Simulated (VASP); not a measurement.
# ZnCdO2 (P3m1) in VASP: a series of runs, part 7 of 7

VASP 6.6.1.

## 98. Equation of state, LDA, 14.23 Å³/atom

Contents of INCAR:

```
ADDGRID = F
ALGO = Normal
EDIFF = 1E-4
ENCUT = 500
GGA = CA
ISIF = 2
ISMEAR = 0
LASPH = T
LCHARG = F
LREAL = F
LWAVE = F
NELM = 100
PREC = Accurate
SIGMA = 0.05
```

Contents of KPOINTS:

```
k-points
0
Gamma
  7 7 4
```

Contents of POSCAR:

```
ZnCdO2
1.0
    3.4116166057      0.0000000000      0.0000000000
   -1.7058083028      2.9545466485      0.0000000000
    0.0000000000      0.0000000000      5.6476331102
Cd Zn O
1 1 2
Direct
    0.6666666667      0.3333333333      0.4904410000
    0.0000000000      0.0000000000      0.9969370000
    0.0000000000      0.0000000000      0.6506320000
    0.6666666667      0.3333333333      0.0979910000
```

Started as:

```console
> cat potpaw_LDA.64/Cd/POTCAR potpaw_LDA.64/Zn/POTCAR potpaw_LDA.64/O_s/POTCAR > POTCAR
> mpirun -np 1 vasp_std > vasp.out
```

Run time: 49 s. Hardware: 1 thread of AMD EPYC 7R43 (Zen 3), shared host; peak memory 0.14 GiB.

The run converged, but some of its settings lie outside the range that counts as converged, so its numbers aren't taken as properties of the crystal.

Results:

| Property | Result |
| --- | --- |
| Free energy | -19.4948 eV |
| Pressure | -6.8 GPa |
| Largest force | 0.099 eV/Å |
| Band gap on the k mesh | none (metal or under the smearing width) |

## 99. Equation of state, LDA, 15.11 Å³/atom

INCAR is that of step 98.

KPOINTS is that of step 98.

Contents of POSCAR:

```
ZnCdO2
1.0
    3.4805567273      0.0000000000      0.0000000000
   -1.7402783637      3.0142505452      0.0000000000
    0.0000000000      0.0000000000      5.7617574561
Cd Zn O
1 1 2
Direct
    0.6666666667      0.3333333333      0.4904410000
    0.0000000000      0.0000000000      0.9969370000
    0.0000000000      0.0000000000      0.6506320000
    0.6666666667      0.3333333333      0.0979910000
```

Potentials or basis: VASP PAW LDA potentials, release 64 (Cd, Zn, O_s).

Started as:

```console
> cat potpaw_LDA.64/Cd/POTCAR potpaw_LDA.64/Zn/POTCAR potpaw_LDA.64/O_s/POTCAR > POTCAR
> mpirun -np 1 vasp_std > vasp.out
```

Run time: 40 s. Hardware: 1 thread of AMD EPYC 7R43 (Zen 3), shared host; peak memory 0.14 GiB.

The run converged, but some of its settings lie outside the range that counts as converged, so its numbers aren't taken as properties of the crystal.

What came out:

```
Free energy            : -19.2881 eV
Pressure               : -12.3 GPa
Largest force          : 0.243 eV/Å
Band gap on the k mesh : none (metal or under the smearing width)
```

## 100. Equation of state, LDA, 14.23 Å³/atom

Changes to INCAR since step 99:

```diff
@@ -2,3 +2,3 @@
 ALGO = Normal
-EDIFF = 1E-4
+EDIFF = 1E-6
 ENCUT = 500
```

Contents of KPOINTS:

```
k-points
0
Gamma
  8 8 4
```

Contents of POSCAR:

```
ZnCdO2
1.0
    3.4116166057      0.0000000000      0.0000000000
   -1.7058083028      2.9545466485      0.0000000000
    0.0000000000      0.0000000000      5.6476331102
Cd Zn O
1 1 2
Direct
    0.6666666667      0.3333333333      0.4904410000
    0.0000000000      0.0000000000      0.9969370000
    0.0000000000      0.0000000000      0.6506320000
    0.6666666667      0.3333333333      0.0979910000
```

Started as:

```console
> cat potpaw_LDA.64/Cd/POTCAR potpaw_LDA.64/Zn/POTCAR potpaw_LDA.64/O_s/POTCAR > POTCAR
> mpirun -np 1 vasp_std > vasp.out
```

Run time: 50 s. Hardware: 1 thread of AMD EPYC 7R43 (Zen 3), shared host; peak memory 0.15 GiB.

These settings aren't checked as converged: the numbers below hold their error.

Results:

| Item | Value |
| --- | --- |
| Free energy | -19.4957 eV |
| Pressure | -6.8 GPa |
| Largest force | 0.100 eV/Å |
| Band gap on the k mesh | none (metal or under the smearing width) |

## 101. Equation of state, LDA, 15.11 Å³/atom

INCAR is that of step 100.

KPOINTS is that of step 100.

Contents of POSCAR:

```
ZnCdO2
1.0
    3.4805567273      0.0000000000      0.0000000000
   -1.7402783637      3.0142505452      0.0000000000
    0.0000000000      0.0000000000      5.7617574561
Cd Zn O
1 1 2
Direct
    0.6666666667      0.3333333333      0.4904410000
    0.0000000000      0.0000000000      0.9969370000
    0.0000000000      0.0000000000      0.6506320000
    0.6666666667      0.3333333333      0.0979910000
```

Started as:

```console
> cat potpaw_LDA.64/Cd/POTCAR potpaw_LDA.64/Zn/POTCAR potpaw_LDA.64/O_s/POTCAR > POTCAR
> mpirun -np 1 vasp_std > vasp.out
```

Wall time 46 s (1 thread of AMD EPYC 7R43 (Zen 3), shared host); peak memory 0.15 GiB.

These settings aren't checked as converged: the numbers below hold their error.

Results:

- Free energy: -19.2889 eV
- Pressure: -12.3 GPa
- Largest force: 0.244 eV/Å
- Band gap on the k mesh: none (metal or under the smearing width)

## 102. Equation of state, LDA, 14.23 Å³/atom

Changes to INCAR since step 101:

```diff
@@ -3,3 +3,3 @@
 EDIFF = 1E-6
-ENCUT = 500
+ENCUT = 600
 GGA = CA
```

Contents of KPOINTS:

```
k-points
0
Gamma
  7 7 4
```

Contents of POSCAR:

```
ZnCdO2
1.0
    3.4116166057      0.0000000000      0.0000000000
   -1.7058083028      2.9545466485      0.0000000000
    0.0000000000      0.0000000000      5.6476331102
Cd Zn O
1 1 2
Direct
    0.6666666667      0.3333333333      0.4904410000
    0.0000000000      0.0000000000      0.9969370000
    0.0000000000      0.0000000000      0.6506320000
    0.6666666667      0.3333333333      0.0979910000
```

Potentials or basis: VASP PAW LDA potentials, release 64 (Cd, Zn, O_s).

Started as:

```console
> cat potpaw_LDA.64/Cd/POTCAR potpaw_LDA.64/Zn/POTCAR potpaw_LDA.64/O_s/POTCAR > POTCAR
> mpirun -np 1 vasp_std > vasp.out
```

Run time: 44 s. Hardware: 1 thread of AMD EPYC 7R43 (Zen 3), shared host; peak memory 0.15 GiB.

The run converged, but some of its settings lie outside the range that counts as converged, so its numbers aren't taken as properties of the crystal.

What came out:

```yaml
Free_energy: -19.4962 eV
Pressure: -6.7 GPa
Largest_force: 0.099 eV/Å
Band_gap_on_the_k_mesh: none (metal or under the smearing width)
```

## 103. Equation of state, LDA, 15.11 Å³/atom

INCAR is that of step 102.

KPOINTS is that of step 102.

Contents of POSCAR:

```
ZnCdO2
1.0
    3.4805567273      0.0000000000      0.0000000000
   -1.7402783637      3.0142505452      0.0000000000
    0.0000000000      0.0000000000      5.7617574561
Cd Zn O
1 1 2
Direct
    0.6666666667      0.3333333333      0.4904410000
    0.0000000000      0.0000000000      0.9969370000
    0.0000000000      0.0000000000      0.6506320000
    0.6666666667      0.3333333333      0.0979910000
```

Started as:

```console
> cat potpaw_LDA.64/Cd/POTCAR potpaw_LDA.64/Zn/POTCAR potpaw_LDA.64/O_s/POTCAR > POTCAR
> mpirun -np 1 vasp_std > vasp.out
```

Wall time 45 s (1 thread of AMD EPYC 7R43 (Zen 3), shared host); peak memory 0.16 GiB.

These settings aren't checked as converged: the numbers below hold their error.

Results:

```yaml
Free_energy: -19.2893 eV
Pressure: -12.2 GPa
Largest_force: 0.243 eV/Å
Band_gap_on_the_k_mesh: none (metal or under the smearing width)
```
